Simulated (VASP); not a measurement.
# Te2Au: accuracy against cost in the k-mesh and plane-wave cutoff, part 2 of 3

A convergence test on Te2Au: the k-mesh and plane-wave cutoff. The atoms are off their equilibrium sites, so that forces can be compared too. The series runs use LDA. The atoms of the start are displaced at random from the sites of a C2/m cell.

VASP 6.6.1; LDA; plane waves and PAW (Te, Au).

Still holding for the runs below: This run has no spin polarisation. Its electron count is odd, so without a moment it is a metal by construction.

So far. Step 6 (K-mesh: 5 5 4): Against the run before the energy moves by +6.19 meV an atom and the pressure by +0.11 GPa, after 13 cycles in 8.8 s.

### Step 7. K-mesh: 7 7 5

INCAR

```
SYSTEM = Te2Au
PREC = Accurate
ENCUT = 400
EDIFF = 1E-06
NELM = 100
ISMEAR = -1
SIGMA = 0.05
LREAL = .FALSE.
ALGO = Normal
GGA = CA
NBANDS = 17
LASPH = .TRUE.
LORBIT = 11
LWAVE = .FALSE.
LCHARG = .FALSE.
KPAR = 4
ISIF = 2
```

POSCAR

```
Te2Au
1.0
    3.5973500000     -2.2073000000      0.0000000000
    3.5973500000      2.2073000000      0.0000000000
   -0.0033627501      0.0000000000      5.0702988849
Te Au
2 1
Direct
    0.6968720000      0.6977700000      0.2942090000
    0.3079330000      0.3122110000      0.7121490000
   -0.0030480000      0.0062200000     -0.0025790000
```

KPOINTS

```
Automatic mesh
0
Gamma
7 7 5
0 0 0
```

Potentials, in the order of the species: Te and Au (PBE family, release 64).

Command:

```console
$ mpirun -np 4 vasp_std
```

Log:

```text
[... set-up lines as in an earlier step ...]
 entering main loop
       N       E                     dE             d eps       ncg     rms          rms(c)
DAV:   1     0.919912186229E+02    0.91991E+02   -0.81254E+03  4222   0.897E+02
DAV:   2    -0.929857704119E+01   -0.10129E+03   -0.99084E+02  5305   0.185E+02
DAV:   3    -0.130059931275E+02   -0.37074E+01   -0.36803E+01  4867   0.364E+01
DAV:   4    -0.130569444511E+02   -0.50951E-01   -0.50924E-01  6037   0.458E+00
[...]
DAV:  11    -0.122996409844E+02    0.64361E-04   -0.16012E-04  4835   0.118E-01    0.388E-02
DAV:  12    -0.122996381051E+02    0.28793E-05   -0.56958E-05  4831   0.601E-02    0.294E-02
DAV:  13    -0.122996377392E+02    0.36589E-06   -0.23878E-06  3990   0.119E-02
   1 F= -.12299638E+02 E0= -.12293153E+02  d E =-.129701E-01
```

Run time: 18 s. Hardware: 4 MPI ranks of AMD EPYC 7R43, shared host; peak memory 0.8 GiB.

OUTCAR, selected parts (step 7):

```text
  Total       -0.8706325     -2.6548884     -1.4361797     -0.0199316     -0.0007875     -0.4506207
  in kB      -17.3235878    -52.8261832    -28.5766787     -0.3965925     -0.0156701     -8.9663167
  external PRESSURE =     -32.9088166 kB  Pullay stress =       0.0000000 kB

 POSITION                                       TOTAL-FORCE (eV/Angst)
 -----------------------------------------------------------------------------------
      5.01603      0.00198      1.49173        -0.176793      0.020003     -0.104960
      2.22848      0.00944      3.61081         0.161993      0.018102     -0.001136
      3.60541     -2.18684      5.05722         0.014800     -0.038105      0.106095
 -----------------------------------------------------------------------------------
    total drift:                                0.000010      0.000079     -0.000022

  FREE ENERGIE OF THE ION-ELECTRON SYSTEM (eV)
  ---------------------------------------------------
  free  energy   TOTEN  =       -12.2996377392 eV

  energy  without entropy=      -12.2866676163  energy(sigma->0) =      -12.29315268

[... 1 part as in an earlier step ...]

[... 2 further parts left out ...]
[key lines of the parts left out:]
E-fermi :   7.0980
```

Against the run before the energy moves by -1.63 meV an atom and the pressure by -0.01 GPa, after 13 cycles in 18 s.

### Step 8. K-mesh: 9 9 7

INCAR is that of step 7.

POSCAR is that of step 7.

KPOINTS

```
Automatic mesh
0
Gamma
9 9 7
0 0 0
```

Command:

```console
$ mpirun -np 4 vasp_std
```

Log:

```text
[... set-up lines as in an earlier step ...]
 entering main loop
       N       E                     dE             d eps       ncg     rms          rms(c)
DAV:   1     0.916997506349E+02    0.91700E+02   -0.81717E+03  9784   0.898E+02
DAV:   2    -0.929918530686E+01   -0.10100E+03   -0.98497E+02 12235   0.184E+02
DAV:   3    -0.130112235674E+02   -0.37120E+01   -0.36829E+01 11218   0.364E+01
DAV:   4    -0.130618342805E+02   -0.50611E-01   -0.50574E-01 13896   0.456E+00
[...]
DAV:  11    -0.123032687728E+02    0.56667E-04   -0.14692E-04 11135   0.112E-01    0.384E-02
DAV:  12    -0.123032662471E+02    0.25257E-05   -0.50373E-05 10951   0.566E-02    0.290E-02
DAV:  13    -0.123032658738E+02    0.37327E-06   -0.21086E-06  8741   0.112E-02
   1 F= -.12303266E+02 E0= -.12297430E+02  d E =-.116726E-01
```

It took 42 s on 4 MPI ranks; peak memory 1.3 GiB; 2.8 min of CPU time.

Parts of OUTCAR (step 8):

```text
  Total       -0.8382546     -2.6473909     -1.4659350     -0.0210255     -0.0086734     -0.6019325
  in kB      -16.6793419    -52.6770001    -29.1687418     -0.4183591     -0.1725806    -11.9770755
  external PRESSURE =     -32.8416946 kB  Pullay stress =       0.0000000 kB

 POSITION                                       TOTAL-FORCE (eV/Angst)
 -----------------------------------------------------------------------------------
      5.01603      0.00198      1.49173        -0.167438      0.023230     -0.094557
      2.22848      0.00944      3.61081         0.151881      0.015767     -0.011232
      3.60541     -2.18684      5.05722         0.015557     -0.038997      0.105790
 -----------------------------------------------------------------------------------
    total drift:                                0.000012      0.000081     -0.000026

  FREE ENERGIE OF THE ION-ELECTRON SYSTEM (eV)
  ---------------------------------------------------
  free  energy   TOTEN  =       -12.3032658738 eV

  energy  without entropy=      -12.2915932430  energy(sigma->0) =      -12.29742956

[... 1 part as in an earlier step ...]

[... 2 further parts left out ...]
[key lines of the parts left out:]
E-fermi :   7.0784
```

Against the run before the energy moves by -1.43 meV an atom and the pressure by +0.01 GPa, after 13 cycles in 42 s.

### Step 9. K-mesh: 11 11 8

INCAR is that of step 8.

POSCAR is that of step 8.

KPOINTS

```
Automatic mesh
0
Gamma
11 11 8
0 0 0
```

Command:

```console
$ mpirun -np 4 vasp_std
```

Log:

```text
[... set-up lines as in an earlier step ...]
 entering main loop
       N       E                     dE             d eps       ncg     rms          rms(c)
DAV:   1     0.919589276748E+02    0.91959E+02   -0.81784E+03 16834   0.899E+02
DAV:   2    -0.935476116669E+01   -0.10131E+03   -0.98776E+02 20903   0.185E+02
DAV:   3    -0.130133495065E+02   -0.36586E+01   -0.36287E+01 19287   0.363E+01
DAV:   4    -0.130625189419E+02   -0.49169E-01   -0.49144E-01 23518   0.451E+00
[...]
DAV:  11    -0.123034892238E+02    0.57589E-04   -0.14597E-04 18994   0.112E-01    0.381E-02
DAV:  12    -0.123034868527E+02    0.23710E-05   -0.50339E-05 19007   0.562E-02    0.293E-02
DAV:  13    -0.123034864444E+02    0.40836E-06   -0.21001E-06 14791   0.113E-02
   1 F= -.12303486E+02 E0= -.12297571E+02  d E =-.118304E-01
```

Run time: 68 s. Hardware: 4 MPI ranks; peak memory 2 GiB; 4.5 min of CPU time.

From OUTCAR (step 9):

```text
  Total       -0.8343197     -2.6786543     -1.5006369     -0.0205994     -0.0040831     -0.5810464
  in kB      -16.6010472    -53.2990705    -29.8592290     -0.4098812     -0.0812439    -11.5614888
  external PRESSURE =     -33.2531156 kB  Pullay stress =       0.0000000 kB

 POSITION                                       TOTAL-FORCE (eV/Angst)
 -----------------------------------------------------------------------------------
      5.01603      0.00198      1.49173        -0.177238      0.020375     -0.089603
      2.22848      0.00944      3.61081         0.161826      0.017984     -0.017118
      3.60541     -2.18684      5.05722         0.015412     -0.038359      0.106720
 -----------------------------------------------------------------------------------
    total drift:                                0.000011      0.000081     -0.000026

  FREE ENERGIE OF THE ION-ELECTRON SYSTEM (eV)
  ---------------------------------------------------
  free  energy   TOTEN  =       -12.3034864444 eV

  energy  without entropy=      -12.2916560034  energy(sigma->0) =      -12.29757122

[... 1 part as in an earlier step ...]

[... 2 further parts left out ...]
[key lines of the parts left out:]
E-fermi :   7.0905
```

Against the run before the energy moves by -0.05 meV an atom and the pressure by -0.04 GPa, after 13 cycles in 68 s.

### Step 10. The k-mesh series as a table

This step: convergence of LDA results with the mesh; plane waves and PAW (VASP 6.6.1).

This step runs nothing: it gathers the runs above.

Differences are taken from the run with 11 11 8. Results of the series, by row:

| setting | status | energy less the reference (meV/atom) | pressure (GPa) | largest force difference (meV/Å) | SCF cycles | wall time (s) |
| --- | --- | --- | --- | --- | --- | --- |
| 2 2 2 | converged | 62.8 | -2.709 | 885.9 | 13 | 2.4 |
| 3 3 2 | converged | -16.72 | -3.233 | 633 | 13 | 2.6 |
| 3 3 3 | converged | -3.111 | -3.196 | 46.81 | 13 | 3 |
| 4 4 3 | converged | -3.089 | -3.397 | 98.7 | 13 | 5.4 |
| 5 5 4 | converged | 3.101 | -3.285 | 33.57 | 13 | 8.8 |
| 7 7 5 | converged | 1.473 | -3.291 | 15.98 | 13 | 18.4 |
| 9 9 7 | converged | 0.04722 | -3.284 | 9.945 | 13 | 42 |
| 11 11 8 | converged | 0 | -3.325 | 0 | 13 | 68 |

### Step 11. Plane-wave cutoff: ENCUT = 140

This step: LDA; plane waves and PAW (Te, Au) (VASP 6.6.1).

The basis grows with ENCUT, and energy and stress both move with it.

Changes to INCAR since step 9:

```diff
@@ -2,3 +2,3 @@
 PREC = Accurate
-ENCUT = 400
+ENCUT = 140
 EDIFF = 1E-06
```

POSCAR is that of step 9.

KPOINTS

```
Automatic mesh
0
Gamma
6 6 5
0 0 0
```

Command:

```console
$ mpirun -np 4 vasp_std
```

Log:

```text
[... set-up lines as in an earlier step ...]
 entering main loop
       N       E                     dE             d eps       ncg     rms          rms(c)
DAV:   1     0.373061745009E+02    0.37306E+02   -0.45188E+03  3326   0.379E+02
DAV:   2    -0.127393687713E+02   -0.50046E+02   -0.48784E+02  3990   0.108E+02
DAV:   3    -0.140576367352E+02   -0.13183E+01   -0.13099E+01  3492   0.184E+01
DAV:   4    -0.140665651927E+02   -0.89285E-02   -0.89263E-02  4130   0.160E+00
DAV:   5    -0.140666422440E+02   -0.77051E-04   -0.77050E-04  3550   0.122E-01    0.291E+01
DAV:   6    -0.114659478389E+02    0.26007E+01   -0.16038E+01  3164   0.307E+01    0.107E+01
DAV:   7    -0.112094922361E+02    0.25646E+00   -0.99713E-01  3145   0.735E+00    0.515E+00
DAV:   8    -0.111674860343E+02    0.42006E-01   -0.16443E-01  3311   0.221E+00    0.181E+00
DAV:   9    -0.111608006144E+02    0.66854E-02   -0.26987E-02  3371   0.130E+00    0.745E-01
DAV:  10    -0.111605193527E+02    0.28126E-03   -0.18957E-03  3691   0.223E-01    0.200E-01
DAV:  11    -0.111604902252E+02    0.29128E-04   -0.22312E-04  3516   0.783E-02    0.461E-02
DAV:  12    -0.111604843199E+02    0.59052E-05   -0.18804E-05  3556   0.279E-02    0.231E-02
DAV:  13    -0.111604836088E+02    0.71109E-06   -0.20853E-06  2814   0.928E-03
   1 F= -.11160484E+02 E0= -.11152670E+02  d E =-.156272E-01
```

It took 3.6 s on 4 MPI ranks; peak memory 0.38 GiB.

From OUTCAR (step 11):

```text
   k-points           NKPTS =     92   k-points in BZ     NKDIM =     92   number of bands    NBANDS=     17

   ENCUT  =  140.0 eV  10.29 Ry    3.21 a.u.   4.07  4.07  4.89*2*pi/ulx,y,z

   NELECT =      23.0000    total number of electrons

 E-fermi :   7.0532

 k-point     1 :       0.0000    0.0000    0.0000
  band No.  band energies     occupation
    ...
      6       2.2262      2.00000
      7       2.3784      2.00000
      8       3.4208      2.00000
      9       5.9122      2.00000
     10       5.9906      2.00000
     11       7.1132      0.46355
     12       7.1917      0.11793
     13       7.7908      0.00000
     14       9.6084      0.00000
     15      10.0979      0.00000
    ...

  Total      -35.0160713    -37.3131940    -36.4877280     -0.0172678      0.0019185     -0.8598762
  in kB     -696.7394260   -742.4468929   -726.0220151     -0.3435897      0.0381739    -17.1095614
  external PRESSURE =    -721.7361113 kB  Pullay stress =       0.0000000 kB

 POSITION                                       TOTAL-FORCE (eV/Angst)
 -----------------------------------------------------------------------------------
      5.01603      0.00198      1.49173        -0.110729      0.015742     -0.106893
      2.22848      0.00944      3.61081         0.101721      0.020231      0.008020
      3.60541     -2.18684      5.05722         0.009008     -0.035973      0.098873
 -----------------------------------------------------------------------------------
    total drift:                                0.000410     -0.000235     -0.000105

  FREE ENERGIE OF THE ION-ELECTRON SYSTEM (eV)
  ---------------------------------------------------
  free  energy   TOTEN  =       -11.1604836088 eV

  energy  without entropy=      -11.1448564204  energy(sigma->0) =      -11.15267001

[... 3 parts as in an earlier step ...]

[... 12 further parts left out ...]
```

The k-mesh is coarse for a metal.

Numbers from this step:

```
irreducible k-points    : 92
free energy (TOTEN)     : -11.16 eV
energy at zero smearing : -11.15 eV
Fermi energy            : 7.053 eV
pressure                : -72.17 GPa
```

The series starts at -3.7176 eV an atom and -72.17 GPa, after 13 cycles in 3.6 s.

### Step 12. Plane-wave cutoff: ENCUT = 170

Changes to INCAR since step 11:

```diff
@@ -2,3 +2,3 @@
 PREC = Accurate
-ENCUT = 140
+ENCUT = 170
 EDIFF = 1E-06
```

POSCAR is that of step 11.

KPOINTS is that of step 11.

Command:

```console
$ mpirun -np 4 vasp_std
```

Log:

```text
[... set-up lines as in an earlier step ...]
 entering main loop
       N       E                     dE             d eps       ncg     rms          rms(c)
DAV:   1     0.452041842305E+02    0.45204E+02   -0.50446E+03  3345   0.442E+02
DAV:   2    -0.117035748287E+02   -0.56908E+02   -0.55556E+02  4098   0.121E+02
DAV:   3    -0.132226289639E+02   -0.15191E+01   -0.15117E+01  3498   0.207E+01
DAV:   4    -0.132355353755E+02   -0.12906E-01   -0.12904E-01  4120   0.204E+00
[...]
DAV:  11    -0.120102490307E+02    0.48240E-04   -0.17602E-04  3533   0.981E-02    0.282E-02
DAV:  12    -0.120102468999E+02    0.21308E-05   -0.28610E-05  3642   0.383E-02    0.231E-02
DAV:  13    -0.120102467840E+02    0.11594E-06   -0.10096E-06  2081   0.603E-03
   1 F= -.12010247E+02 E0= -.12002608E+02  d E =-.152766E-01
```

It took 5.2 s on 4 MPI ranks; peak memory 0.42 GiB.

From OUTCAR (step 12):

```text
  Total      -11.8785781    -13.8068596    -12.8310086     -0.0188178      0.0002071     -0.6726478
  in kB     -236.3564324   -274.7248064   -255.3076130     -0.3744311      0.0041214    -13.3841467
  external PRESSURE =    -255.4629506 kB  Pullay stress =       0.0000000 kB

 POSITION                                       TOTAL-FORCE (eV/Angst)
 -----------------------------------------------------------------------------------
      5.01603      0.00198      1.49173        -0.119171      0.015320     -0.093175
      2.22848      0.00944      3.61081         0.112055      0.018220     -0.008771
      3.60541     -2.18684      5.05722         0.007116     -0.033540      0.101946
 -----------------------------------------------------------------------------------
    total drift:                                0.000155     -0.000083      0.000635

  FREE ENERGIE OF THE ION-ELECTRON SYSTEM (eV)
  ---------------------------------------------------
  free  energy   TOTEN  =       -12.0102467840 eV

  energy  without entropy=      -11.9949701407  energy(sigma->0) =      -12.00260846

[... 1 part as in an earlier step ...]

[... 2 further parts left out ...]
[key lines of the parts left out:]
E-fermi :   7.0603
```

Against the run before the energy moves by -283.31 meV an atom and the pressure by +46.63 GPa, after 13 cycles in 5.2 s.

### Step 13. Plane-wave cutoff: ENCUT = 210

Changes to INCAR since step 12:

```diff
@@ -2,3 +2,3 @@
 PREC = Accurate
-ENCUT = 170
+ENCUT = 210
 EDIFF = 1E-06
```

POSCAR is that of step 12.

KPOINTS is that of step 12.

Command:

```console
$ mpirun -np 4 vasp_std
```

Log:

```text
[... set-up lines as in an earlier step ...]
 entering main loop
       N       E                     dE             d eps       ncg     rms          rms(c)
DAV:   1     0.561803489204E+02    0.56180E+02   -0.56062E+03  3306   0.520E+02
DAV:   2    -0.110286113195E+02   -0.67209E+02   -0.65724E+02  4055   0.137E+02
DAV:   3    -0.130429960913E+02   -0.20144E+01   -0.20032E+01  3503   0.248E+01
DAV:   4    -0.130652170559E+02   -0.22221E-01   -0.22216E-01  4169   0.280E+00
[...]
DAV:  11    -0.122596500790E+02    0.46055E-04   -0.14064E-04  3550   0.101E-01    0.350E-02
DAV:  12    -0.122596482046E+02    0.18744E-05   -0.34313E-05  3743   0.457E-02    0.274E-02
DAV:  13    -0.122596480453E+02    0.15923E-06   -0.11055E-06  1954   0.687E-03
   1 F= -.12259648E+02 E0= -.12251899E+02  d E =-.154979E-01
```

The job ended after 5.8 s (4 MPI ranks; peak memory 0.46 GiB; 21 s of CPU time).

From OUTCAR (step 13):

```text
  Total       -2.4491557     -4.1711893     -3.2157600     -0.0197876      0.0012549     -0.5108433
  in kB      -48.7325751    -82.9970896    -63.9862403     -0.3937283      0.0249697    -10.1646090
  external PRESSURE =     -65.2386350 kB  Pullay stress =       0.0000000 kB

 POSITION                                       TOTAL-FORCE (eV/Angst)
 -----------------------------------------------------------------------------------
      5.01603      0.00198      1.49173        -0.142249      0.016881     -0.077020
      2.22848      0.00944      3.61081         0.128705      0.020630     -0.030205
      3.60541     -2.18684      5.05722         0.013544     -0.037511      0.107225
 -----------------------------------------------------------------------------------
    total drift:                               -0.000379      0.000420      0.000740

  FREE ENERGIE OF THE ION-ELECTRON SYSTEM (eV)
  ---------------------------------------------------
  free  energy   TOTEN  =       -12.2596480453 eV

  energy  without entropy=      -12.2441501894  energy(sigma->0) =      -12.25189912

[... 1 part as in an earlier step ...]

[... 2 further parts left out ...]
[key lines of the parts left out:]
E-fermi :   7.0734
```

Against the run before the energy moves by -83.10 meV an atom and the pressure by +19.02 GPa, after 13 cycles in 5.8 s.

### Step 14. Plane-wave cutoff: ENCUT = 230

Changes to INCAR since step 13:

```diff
@@ -2,3 +2,3 @@
 PREC = Accurate
-ENCUT = 210
+ENCUT = 230
 EDIFF = 1E-06
```

POSCAR is that of step 13.

KPOINTS is that of step 13.

Command:

```console
$ mpirun -np 4 vasp_std
```

Log:

```text
[... set-up lines as in an earlier step ...]
 entering main loop
       N       E                     dE             d eps       ncg     rms          rms(c)
DAV:   1     0.606038109875E+02    0.60604E+02   -0.59466E+03  3304   0.562E+02
DAV:   2    -0.108529384846E+02   -0.71457E+02   -0.69920E+02  4063   0.144E+02
DAV:   3    -0.130223793495E+02   -0.21694E+01   -0.21541E+01  3517   0.264E+01
DAV:   4    -0.130482845155E+02   -0.25905E-01   -0.25901E-01  4254   0.308E+00
[...]
DAV:  11    -0.122844242260E+02    0.60047E-04   -0.15939E-04  3532   0.114E-01    0.360E-02
DAV:  12    -0.122844220478E+02    0.21783E-05   -0.46794E-05  3669   0.530E-02    0.296E-02
DAV:  13    -0.122844217780E+02    0.26974E-06   -0.15522E-06  2168   0.877E-03
   1 F= -.12284422E+02 E0= -.12276678E+02  d E =-.154868E-01
```

It took 8.2 s on 4 MPI ranks; peak memory 0.47 GiB; 30 s of CPU time.

From OUTCAR (step 14):

```text
  Total       -1.2580708     -2.9715149     -1.9883603     -0.0199909      0.0015164     -0.4909823
  in kB      -25.0327214    -59.1263251    -39.5638043     -0.3977720      0.0301725     -9.7694208
  external PRESSURE =     -41.2409503 kB  Pullay stress =       0.0000000 kB

 POSITION                                       TOTAL-FORCE (eV/Angst)
 -----------------------------------------------------------------------------------
      5.01603      0.00198      1.49173        -0.150536      0.016904     -0.082551
      2.22848      0.00944      3.61081         0.137826      0.020833     -0.024855
      3.60541     -2.18684      5.05722         0.012710     -0.037737      0.107406
 -----------------------------------------------------------------------------------
    total drift:                               -0.000056     -0.000156      0.000082

  FREE ENERGIE OF THE ION-ELECTRON SYSTEM (eV)
  ---------------------------------------------------
  free  energy   TOTEN  =       -12.2844217780 eV

  energy  without entropy=      -12.2689349486  energy(sigma->0) =      -12.27667836

[... 1 part as in an earlier step ...]

[... 2 further parts left out ...]
[key lines of the parts left out:]
E-fermi :   7.0751
```

Against the run before the energy moves by -8.26 meV an atom and the pressure by +2.40 GPa, after 13 cycles in 8.2 s.

[end of part 2 of 3]

[Lines on the potential files, build, host, timing and source positions are cut from VASP's logs without a mark.]

[Logs are printed without paths, hosts, clocks, repeated set-up lines and the standing remarks that a program may print on its own settings, such as how far it seeks lower states.]

[Hosts, paths, dates, database ids (printed as entryN), source tags and the programs' standing remarks are cut or masked in the printed files.]

[A measured line is paired with the nearest computed mode of its activity, which favours agreement.]

[In band tables of VASP the shares of atoms and orbitals are scaled to a sum of 1 inside the atoms' spheres.]
